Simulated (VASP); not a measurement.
# InTe: input slips in a relaxation and what they do, part 2 of 2

Aim: see how common mistakes in a VASP relaxation show up, on InTe. The starting structure is a measured crystal structure from the Crystallography Open Database.

VASP 6.6.1.

Results so far: reference 29.34 Å³ an atom; too few ionic steps 29.34 Å³ an atom.

### 5. Relaxation with a cutoff far too low

Level of this step: PBEsol; plane waves and PAW (Te, In_d) (VASP).

A slip made on purpose: a cutoff far too low. Against step 2 the input has PREC = Normal and ENCUT = 130 (also changed: NELM).

File INCAR:

```
SYSTEM = InTe
PREC = Normal
ENCUT = 130
EDIFF = 1E-06
NELM = 60
ISMEAR = 1
SIGMA = 0.1
LREAL = .FALSE.
ALGO = Normal
GGA = PS
NBANDS = 15
LORBIT = 11
LWAVE = .FALSE.
LCHARG = .FALSE.
KPAR = 2
IBRION = 2
NSW = 50
ISIF = 3
EDIFFG = -0.01
```

File POSCAR:

```
InTe
1.0
    0.0000000000      3.0800000000      3.0800000000
    3.0800000000      0.0000000000      3.0800000000
    3.0800000000      3.0800000000      0.0000000000
Te In
1 1
Direct
    0.5000000000      0.5000000000      0.5000000000
    0.0000000000      0.0000000000      0.0000000000
```

File KPOINTS:

```
Automatic mesh
0
Gamma
8 8 8
0 0 0
```

The projector-augmented-wave data sets are Te and In_d (PBE family, release 64).

Run with:

```
$ mpirun -np 2 vasp_std
```

Log:

```text
[... set-up lines as in an earlier step ...]
 entering main loop
       N       E                     dE             d eps       ncg     rms          rms(c)
DAV:   1     0.496415728292E+02    0.49642E+02   -0.44469E+03  1058   0.357E+02
DAV:   2     0.663320979221E+01   -0.43008E+02   -0.42363E+02  1115   0.125E+02
DAV:   3     0.610398827504E+01   -0.52922E+00   -0.52857E+00   975   0.146E+01
DAV:   4     0.610245111496E+01   -0.15372E-02   -0.15371E-02  1157   0.822E-01
[...]
DAV:  13     0.842292988527E+01   -0.80403E-05   -0.60013E-07   666   0.593E-03    0.220E-02
DAV:  14     0.842292189007E+01   -0.79952E-05   -0.21838E-07   596   0.290E-03    0.201E-02
DAV:  15     0.842292155448E+01   -0.33560E-06   -0.64694E-08   589   0.108E-03
   1 F= 0.84229216E+01 E0= 0.84230478E+01  d E =0.842292E+01
[...]
-----------------------------------------------------------------------------
|                                                                             |
|     EEEEEEE  RRRRRR   RRRRRR   OOOOOOO  RRRRRR      ###     ###     ###     |
[...]
|     E        R   R    R   R    O     O  R   R                               |
|     E        R    R   R    R   O     O  R    R      ###     ###     ###     |
|     EEEEEEE  R     R  R     R  OOOOOOO  R     R     ###     ###     ###     |
|                                                                             |
|     Orbital orthonormalization failed in the inversion of matrix            |
|     LAPACK: Routine ZPOTRF failed! kpoint: 1 spin: 1                        |
|                                                                             |
|     Possible solutions for this issue are:                                  |
|     - Please check whether the atoms are too close to each other.           |
|     - Decreasing POTIM might help during relaxations or MDs.                |
|     - Deleting CHGCAR or WAVECAR if incompatible with the structure.        |
|     - Try calculating without symmetrizing (ISYM = 0 or ISYM = -1).         |
|     - As last resort: using a different PAW for some of the atoms.          |
|                                                                             |
|       ---->  I REFUSE TO CONTINUE WITH THIS SICK JOB ... BYE!!! <----       |
|                                                                             |
 -----------------------------------------------------------------------------

1
1
```

Elapsed: 5 s, on 2 MPI ranks of AMD EPYC 7R43, shared host.

VASP stopped with this message: “Orbital orthonormalization failed in the inversion of matrix LAPACK: Routine ZPOTRF failed! kpoint: 1 spin: 1”.

### 6. Relaxation with a smearing far too wide

A slip made on purpose: a smearing far too wide. Against step 2 the input has ISMEAR = 0 and SIGMA = 2 (also changed: NELM).

INCAR: that of step 5 with these lines changed.

```diff
@@ -1,8 +1,8 @@
 SYSTEM = InTe
-PREC = Normal
-ENCUT = 130
+PREC = Accurate
+ENCUT = 450
 EDIFF = 1E-06
 NELM = 60
-ISMEAR = 1
-SIGMA = 0.1
+ISMEAR = 0
+SIGMA = 2
 LREAL = .FALSE.
```

POSCAR is that of step 5.

KPOINTS is that of step 5.

Run with:

```
$ mpirun -np 2 vasp_std
```

Log:

```text
[... set-up lines as in an earlier step ...]
 entering main loop
       N       E                     dE             d eps       ncg     rms          rms(c)
DAV:   1     0.108921872883E+03    0.10892E+03   -0.77298E+03   870   0.115E+03
DAV:   2    -0.100322556996E+01   -0.10993E+03   -0.10663E+03   961   0.286E+02
DAV:   3    -0.774005134968E+01   -0.67368E+01   -0.66569E+01  1129   0.728E+01
DAV:   4    -0.793046078714E+01   -0.19041E+00   -0.19029E+00  1177   0.133E+01
[...]
DAV:   9    -0.788462620406E+01   -0.37987E-04   -0.25599E-04  1144   0.153E-01    0.597E-02
DAV:  10    -0.788463071661E+01   -0.45125E-05   -0.10061E-05  1246   0.229E-02    0.357E-02
DAV:  11    -0.788463068802E+01    0.28587E-07   -0.19536E-06   997   0.150E-02
   1 F= -.78846307E+01 E0= -.70383053E+01  d E =-.788463E+01
[...]
N       E                     dE             d eps       ncg     rms          rms(c)
DAV:   1    -0.856456464287E+01   -0.67993E+00   -0.17683E+01  1080   0.789E+01    0.476E+00
DAV:   2    -0.801700354962E+01    0.54756E+00   -0.11098E+00  1080   0.195E+01    0.197E+00
DAV:   3    -0.791550953195E+01    0.10149E+00   -0.31747E-01  1157   0.954E+00    0.478E-01
DAV:   4    -0.791296908978E+01    0.25404E-02   -0.99946E-03   891   0.782E-01    0.450E-01
DAV:   5    -0.791223551691E+01    0.73357E-03   -0.56625E-04  1352   0.279E-01    0.317E-01
DAV:   6    -0.791193754240E+01    0.29797E-03   -0.40963E-04  1212   0.200E-01    0.237E-02
DAV:   7    -0.791193081471E+01    0.67277E-05   -0.38855E-05  1157   0.937E-02    0.128E-02
DAV:   8    -0.791193099044E+01   -0.17573E-06   -0.42318E-06   961   0.220E-02
   2 F= -.79119310E+01 E0= -.70132735E+01  d E =-.273003E-01
 trial-energy change:   -0.027300  1 .order   -0.028566   -0.056566   -0.000566
 step:   1.0117(harm=  1.0101)  dis= 0.00000  next Energy=    -7.911934 (dE=-0.273E-01)
 reached required accuracy - stopping structural energy minimisation
```

It took 22 s on 2 MPI ranks; peak memory 0.29 GiB.

From OUTCAR (step 6):

```text
  Total        0.0088478      0.0088478      0.0088478      0.0000000      0.0000000      0.0000000
  in kB        0.2277026      0.2277026      0.2277026      0.0000000      0.0000000      0.0000000
  external PRESSURE =       0.2277026 kB  Pullay stress =       0.0000000 kB

 POSITION                                       TOTAL-FORCE (eV/Angst)
 -----------------------------------------------------------------------------------
      3.14569      3.14569      3.14569        -0.000000     -0.000000      0.000000
      6.29137      3.14569      3.14569         0.000000      0.000000     -0.000000
 -----------------------------------------------------------------------------------
    total drift:                                0.000000      0.000000      0.000000

  FREE ENERGIE OF THE ION-ELECTRON SYSTEM (eV)
  ---------------------------------------------------
  free  energy   TOTEN  =        -7.9119309904 eV

  energy  without entropy=       -6.1146160519  energy(sigma->0) =       -7.01327352

[... 2 parts as in an earlier step ...]

[... 2 further parts left out ...]
[key lines of the parts left out:]
E-fermi :   6.1298
```

With a smearing far too wide the cell ends at 31.128 Å³ an atom, +6.09 % from the reference.

### 7. All runs side by side

| run | ended | volume (Å³/atom) | change (%) | pressure left (GPa) | core minutes |
| --- | --- | --- | --- | --- | --- |
| reference | converged | 29.341 | - | -0.01 | 0.573 |
| too few electronic steps | not converged | - | - | - | 2.53 |
| too few ionic steps | converged | 29.341 | 0.0 | -0.01 | 0.633 |
| a cutoff far too low | stopped by VASP | - | - | - | 0.167 |
| a smearing far too wide | converged | 31.128 | 6.09 | 0.02 | 0.733 |

Core minutes are wall time times ranks, summed over the relaxations behind a row (those for a bulk modulus apart), on shared hosts.

### 8. What came out

- volume of the reference: 29.34 Å³/atom
- volume against the reference, too few ionic steps: +0.00 %
- volume against the reference, a smearing far too wide: +6.09 %
- run with too few electronic steps: not converged
- run with a cutoff far too low: stopped by VASP

In words: VASP stopped by itself in the run with a cutoff far too low. The run with too few electronic steps didn't converge. Finished, but with signs in the output that stand out against the reference: a smearing far too wide, with the volume changed by +6.1 % (signs: 2.4 GPa at the first ionic step (reference: 0.2 GPa) and a large entropy term in the energy). Little came of too few ionic steps in this material. Further runs on this material are not shown.

[Lines on the potential files, build, host, timing and source positions are cut from VASP's logs without a mark.]

[Logs are printed without paths, hosts, clocks, repeated set-up lines and the standing remarks that a program may print on its own settings, such as how far it seeks lower states.]

[Hosts, paths, dates, database ids (printed as entryN), source tags and the programs' standing remarks are cut or masked in the printed files.]
